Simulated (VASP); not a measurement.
# Ti3InC (P4/mmm) in VASP: a series of runs

Runs on Ti3InC. Level: PBEsol. Tasks: single point.

Everything below comes from runs of VASP 6.6.1. Logs are shortened: lines on timing, memory, paths and dates and some standing lists are left out, and cuts for length are marked.

## (1) The cell of the first run

Symmetry: P4/mmm, No. 123, tetragonal system. The conventional cell has a = 4.275 Å, b = 4.275 Å, c = 3.564 Å, α = 90.00°, β = 90.00°, γ = 90.00°. Within 2.4 Å of Ti (site symmetry 4/mmm) lie 2 C at 1.78 Å. Ti (site symmetry mmm) has 2 C at 2.14 Å and 4 Ti at 2.78 Å and 4 In at 2.78 Å within 2.8 Å. Within 3.7 Å of In (site symmetry 4/mmm) lie 12 Ti at 2.78 to 3.02 Å and 8 C at 3.51 Å and 2 In at 3.56 Å. Within 2.4 Å of C (site symmetry 4/mmm) lie 6 Ti at 1.78 to 2.14 Å.

## (2) Single point, PBEsol (13.03 Å³/atom)

Input file INCAR:

```
PREC     = Accurate       # precision mode
ENCUT    = 520            # plane-wave cutoff, eV
EDIFF    = 1E-7           # SCF threshold, eV
ISMEAR   = 0              # smearing method
SIGMA    = 0.15           # smearing width, eV
LREAL    = F              # projectors in reciprocal space
LASPH    = T              # aspherical terms in the spheres
NELM     = 100            # most SCF steps
ALGO     = Normal         # electronic algorithm
ISIF     = 2              # what is computed and relaxed
LWAVE    = F              # write WAVECAR
LCHARG   = T              # write CHGCAR
GGA      = PS             # functional
LELF     = T              # ELF
LVHAR    = T            
NBANDS   = 34             # bands
```

Input file KPOINTS:

```
Automatic mesh
0
Gamma
  10 10 10
```

Input file POSCAR:

```
Ti3InC
1.0
    4.2753774357      0.0000000000      0.0000000000
    0.0000000000      4.2753774357      0.0000000000
    0.0000000000      0.0000000000      3.5639546304
Ti In C
3 1 1
Direct
    0.5000000000      0.5000000000      0.0000000000
    0.5000000000      0.0000000000      0.5000000000
    0.0000000000      0.5000000000      0.5000000000
    0.0000000000      0.0000000000      0.0000000000
    0.5000000000      0.5000000000      0.5000000000
```

Potentials or basis: VASP PAW PBE potentials, release 64 (Ti_sv, In_d, C).

The run is started by

```
> cat potpaw_PBE.64/Ti_sv/POTCAR potpaw_PBE.64/In_d/POTCAR potpaw_PBE.64/C/POTCAR > POTCAR
> mpirun -np 1 vasp_std > vasp.out
```

OUTCAR:

```text
PREC = Accurate
   ENCUT = 520
   EDIFF = 1E-7
   ISMEAR = 0
   LREAL = F
   LASPH = T
   NELM = 100
   ISIF = 2
   GGA = PS

 ion  position               nearest neighbor table
   1  0.500  0.500  0.000-   5 1.78   5 1.78   2 2.78   2 2.78   3 2.78   3 2.78   2 2.78   2 2.78
                             3 2.78   3 2.78   4 3.02   4 3.02   4 3.02   4 3.02
   2  0.500  0.000  0.500-   5 2.14   5 2.14   1 2.78   1 2.78   4 2.78   1 2.78   4 2.78   1 2.78
                             4 2.78   4 2.78
   3  0.000  0.500  0.500-   5 2.14   5 2.14   1 2.78   1 2.78   4 2.78   4 2.78   4 2.78   1 2.78
                             4 2.78   1 2.78
   4  0.000  0.000  0.000-   2 2.78   3 2.78   2 2.78   3 2.78   3 2.78   3 2.78   2 2.78   2 2.78
                             1 3.02   1 3.02   1 3.02   1 3.02
   5  0.500  0.500  0.500-   1 1.78   1 1.78   3 2.14   2 2.14   2 2.14   3 2.14

  LATTYP: Found a simple tetragonal cell.
 ALAT       =     4.2753774357
 C/A-ratio  =     0.8336000000

  Lattice vectors:

 A1 = (   4.2753774357,   0.0000000000,   0.0000000000)
 A2 = (   0.0000000000,   4.2753774357,   0.0000000000)
 A3 = (   0.0000000000,   0.0000000000,   3.5639546304)

Analysis of symmetry for initial positions (statically):
=====================================================================
 Subroutine PRICEL returns:
 Original cell was already a primitive cell.

 Routine SETGRP: Setting up the symmetry group for a
 simple tetragonal supercell.

 Subroutine GETGRP returns: Found 16 space group operations
 (whereof 16 operations were pure point group operations)
 out of a pool of 16 trial point group operations.

The static configuration has the point symmetry D_4h.

Analysis of symmetry for dynamics (positions and initial velocities):
=====================================================================
 Subroutine PRICEL returns:
 Original cell was already a primitive cell.

 Routine SETGRP: Setting up the symmetry group for a
 simple tetragonal supercell.

 Subroutine GETGRP returns: Found 16 space group operations
 (whereof 16 operations were pure point group operations)
 out of a pool of 16 trial point group operations.

The dynamic configuration has the point symmetry D_4h.

 Subroutine INISYM returns: Found 16 space group operations
 (whereof 16 operations are pure point group operations),
 and found     1 'primitive' translations

----------------------------------------------------------------------------------------

                                     Primitive cell

[... 94 lines left out ...]
   ENCUT  =  520.0 eV  38.22 Ry    6.18 a.u.   7.95  7.95  6.63*2*pi/ulx,y,z
   NELM   =    100;   NELMIN=  2; NELMDL= -5     # of ELM steps
   EDIFF  = 0.1E-06   stopping-criterion for ELM
   LREAL  =      F    real-space projection
   EDIFFG = 0.1E-05   stopping-criterion for IOM
   NSW    =      0    number of steps for IOM
   IBRION =     -1    ionic relax: 0-MD 1-quasi-New 2-CG
   NFREE  =      0    steps in history (QN), initial steepest desc. (CG)
   ISIF   =      2    stress and relaxation
   ISYM   =      2    0-nonsym 1-usesym 2-fastsym
   POTIM  = 0.5000    time-step for ionic-motion
   TEBEG  =    0.0;   TEEND  =   0.0 temperature during run
   PSTRESS=    0.0 pullay stress
   NELECT =      53.0000    total number of electrons
   NUPDOWN=      -1.0000    fix difference up-down
   EMIN   =  10.00;   EMAX   =-10.00  energy-range for DOS
   EFERMI =   0.00;   METHOD = LEGACY
   ISMEAR =     0;   SIGMA  =   0.15  broadening in eV -4-tet -1-fermi 0-gaus
   EFERMI_NEDOS =   21; number of points for ismear=-14 and -15
   IALGO  =     38    algorithm
   IMIX   =      4    mixing-type and parameters
     AMIX     =   0.40;   BMIX     =  1.00
     AMIX_MAG =   1.60;   BMIX_MAG =  1.00
  volume/ion in A,a.u.               =      13.03        87.92
  Fermi-wavevector in a.u.,A,eV,Ry     =   1.528292  2.888054 31.778820  2.335677
  Thomas-Fermi vector in A             =   2.636071
   LORBIT       =      0    0 simple, 1 ext, 2 COOP (PROOUT), +10 PAW based schemes
   GGA     = PS    functional components
   LHFCALC =     F    Hartree Fock is set to
   AEXX    =    0.0000 exact exchange contribution
   IVDW    =     0    specifies the selected vdW correction
   LEPSILON=     F    determine dielectric tensor
   LRPA    =     F    only Hartree local field effects (RPA)
 non-spin polarized calculation
 Gauss-broadening in eV      SIGMA  =   0.15
  energy-cutoff  :      520.00
  volume of cell :       65.14
 maximum number of plane-waves:      1784
 NGX is ok and might be reduce to    32
   NGX = 15   NGY = 15   NGZ = 13

 number of electron      53.0000008 magnetization

 Free energy of the ion-electron system (eV)
  ---------------------------------------------------
  ext. energy  EPLUGINS =         0.00000000
  ---------------------------------------------------
  free energy    TOTEN  =       -38.44336002 eV

  energy without entropy =      -38.38260714  energy(sigma->0) =      -38.41298358

 E-fermi :  10.8380     XC(G=0): -12.6870

 val. band max:       10.8375658014   @ k =   0.4000   0.4000   0.4000
 cond. band min:      10.8416145983   @ k =   0.5000   0.3000   0.1000
 fundamental gap:      0.0040487969
 Fermi energy:        10.8380139006

 k-point     1 :       0.0000    0.0000    0.0000
  band No.  band energies     occupation
      1     -45.5072      2.00000
      2     -45.4318      2.00000
      3     -44.7796      2.00000
      4     -22.1280      2.00000
      5     -22.1280      2.00000
      6     -22.0406      2.00000
[... 877 lines left out ...]
     33      13.9571      0.00000
     34      13.9823      0.00000

 [... further k-points ...]
[... 5 lines left out ...]
  --------------------------------------------------------------------------------------
  -------------------------------------------------------------------------------------
  Total        4.5006116      4.5006116     31.3412211      0.0000000      0.0000000      0.0000000
  in kB      110.6881243    110.6881243    770.8065694      0.0000000      0.0000000      0.0000000
  external PRESSURE =     330.7276060 kB  Pullay stress =       0.0000000 kB

 VOLUME and BASIS-vectors are now :
 -----------------------------------------------------------------------------
  energy-cutoff  :      520.00
  volume of cell :       65.14
      direct lattice vectors                 reciprocal lattice vectors
     4.275377436  0.000000000  0.000000000     0.233897478  0.000000000  0.000000000
     0.000000000  4.275377436  0.000000000     0.000000000  0.233897478  0.000000000
     0.000000000  0.000000000  3.563954630     0.000000000  0.000000000  0.280587186

 POSITION                                       TOTAL-FORCE (eV/Angst)
 -----------------------------------------------------------------------------------
      2.13769      2.13769      0.00000         0.000000      0.000000      0.000000
      2.13769      0.00000      1.78198         0.000000      0.000000      0.000000
      0.00000      2.13769      1.78198         0.000000      0.000000      0.000000
      0.00000      0.00000      0.00000         0.000000      0.000000      0.000000
      2.13769      2.13769      1.78198         0.000000      0.000000      0.000000
 -----------------------------------------------------------------------------------
    total drift:                                0.000000     -0.000000     -0.000000

  FREE ENERGIE OF THE ION-ELECTRON SYSTEM (eV)
  ---------------------------------------------------
  free  energy   TOTEN  =       -38.4433600232 eV

  energy  without entropy=      -38.3826071420  energy(sigma->0) =      -38.41298358
```

OSZICAR:

```text
N       E                     dE             d eps       ncg     rms          rms(c)
DAV:   1     0.668807749803E+03    0.66881E+03   -0.25898E+04  8648   0.210E+03
DAV:   2     0.458819418299E+02   -0.62293E+03   -0.61065E+03  8590   0.581E+02
DAV:   3    -0.383793439471E+02   -0.84261E+02   -0.82601E+02 12872   0.197E+02
DAV:   4    -0.477695684317E+02   -0.93902E+01   -0.92752E+01 13828   0.571E+01
DAV:   5    -0.482845411364E+02   -0.51497E+00   -0.51461E+00 12454   0.120E+01    0.309E+01
DAV:   6    -0.391731814718E+02    0.91114E+01   -0.71122E+01 12360   0.612E+01    0.114E+01
DAV:   7    -0.396092256457E+02   -0.43604E+00   -0.31275E+01 12534   0.319E+01    0.106E+01
DAV:   8    -0.384396096690E+02    0.11696E+01   -0.11463E+01 11118   0.186E+01    0.523E+00
DAV:   9    -0.384327759402E+02    0.68337E-02   -0.60373E-01 11630   0.564E+00    0.151E+00
DAV:  10    -0.384400215535E+02   -0.72456E-02   -0.78023E-02 12894   0.208E+00    0.745E-01
DAV:  11    -0.384433888591E+02   -0.33673E-02   -0.10663E-02 11716   0.814E-01    0.143E-01
DAV:  12    -0.384433577061E+02    0.31153E-04   -0.82997E-04 13334   0.198E-01    0.691E-02
DAV:  13    -0.384433649050E+02   -0.71989E-05   -0.19134E-04 10522   0.106E-01    0.367E-02
DAV:  14    -0.384433594513E+02    0.54537E-05   -0.29245E-05 11616   0.476E-02    0.102E-02
DAV:  15    -0.384433597342E+02   -0.28289E-06   -0.46168E-06 11010   0.150E-02    0.218E-03
DAV:  16    -0.384433599422E+02   -0.20793E-06   -0.28436E-07  8402   0.442E-03    0.757E-04
DAV:  17    -0.384433600232E+02   -0.81003E-07   -0.26818E-08  4934   0.153E-03
   1 F= -.38443360E+02 E0= -.38412984E+02  d E =-.607529E-01
```

stdout:

```text
POSCAR found type information on POSCAR TiInC
 POSCAR found :  3 types and       5 ions
 scaLAPACK will be used
 -----------------------------------------------------------------------------
|                                                                             |
|                                                                             |
|     You enforced a specific xc type in the INCAR file but a different       |
|     I HOPE YOU KNOW WHAT YOU ARE DOING!                                     |
|                                                                             |
 -----------------------------------------------------------------------------

 LDA part: xc-table for (Slater+PW92), standard interpolation
 POSCAR, INCAR and KPOINTS ok, starting setup
 FFT: planning ... GRIDC
 FFT: planning ... GRID_SOFT
 FFT: planning ... GRID
 WAVECAR not read
 entering main loop
```

It took 1.7 min on 1 thread of Intel Xeon 6975P-C (Granite Rapids), shared host; peak memory 0.36 GiB.

What came out:

```yaml
Free_energy: -38.4434 eV
Pressure: 33.1 GPa
Band_gap_on_the_k_mesh: zero (an odd number of electrons rules out a gap without spin polarisation)
```

Stress tensor (GPa, compression positive):
```
11.07  0.00  0.00
 0.00 11.07  0.00
 0.00  0.00 77.08
```

Caveat: the cell stands under pressure; the PAW data sets were made with another functional, which shifts forces and pressure a little; spin-orbit coupling is left out, which moves the levels of the heavy elements.

## (3) Single point, PBEsol (13.03 Å³/atom)

Input file INCAR:

```
ALGO = Normal
EDIFF = 1E-7
ENCUT = 520
GGA = PS
ISIF = 2
ISMEAR = 0
LASPH = T
LCHARG = F
LREAL = F
LWAVE = F
NBANDS = 34
NELM = 60
PREC = Accurate
SIGMA = 0.15
```

Input file KPOINTS:

```
k-points
0
Gamma
  10 10 10
```

POSCAR, as its differences from that of step 2:

```diff
@@ -2,5 +2,5 @@
 1.0
-    4.2753774357      0.0000000000      0.0000000000
-    0.0000000000      4.2753774357      0.0000000000
-    0.0000000000      0.0000000000      3.5639546304
+    3.7868800045      0.0000000000      0.0000000000
+    0.0000000000      3.7868800045      0.0000000000
+    0.0000000000      0.0000000000      4.5427412534
 Ti In C
```

Potentials or basis: VASP PAW PBE potentials, release 64 (Ti_sv, In_d, C).

The run is started by

```
> cat potpaw_PBE.64/Ti_sv/POTCAR potpaw_PBE.64/In_d/POTCAR potpaw_PBE.64/C/POTCAR > POTCAR
> mpirun -np 1 vasp_std > vasp.out
```

It took 3.3 min on 1 thread of Intel Xeon 6975P-C (Granite Rapids), shared host; peak memory 0.36 GiB.

It converged, with:

```
Free energy            : -38.6186 eV
Pressure               : 34.0 GPa
Band gap on the k mesh : zero (an odd number of electrons rules out a gap without spin polarisation)
```

Stress tensor (GPa, compression positive):
```
54.16  0.00  0.00
 0.00 54.16  0.00
 0.00  0.00 -6.23
```

Levels at points of the mesh, in eV from the Fermi level:
```tsv
k point	band 25	band 26	band 27	band 28	band 29	band 30
(0.00, 0.00, 0.00)	-1.03	-0.68	-0.68	1.62	1.73	2.13
(0.50, 0.00, 0.00)	-1.13	-0.81	-0.06	1.29	1.43	1.48
(0.50, 0.50, 0.00)	-2.21	0.21	0.21	0.81	0.81	1.84
(0.00, 0.00, 0.50)	-1.11	-1.11	-0.26	-0.18	1.52	2.06
(0.50, 0.00, 0.50)	-1.29	-0.12	0.59	0.76	1.08	1.33
(0.50, 0.50, 0.50)	-1.00	-0.35	-0.35	0.80	0.80	1.42
```

Caveat: the cell stands under pressure; the PAW data sets were made with another functional, which shifts forces and pressure a little; spin-orbit coupling is left out, which moves the levels of the heavy elements.

[end of part 1 of 2]
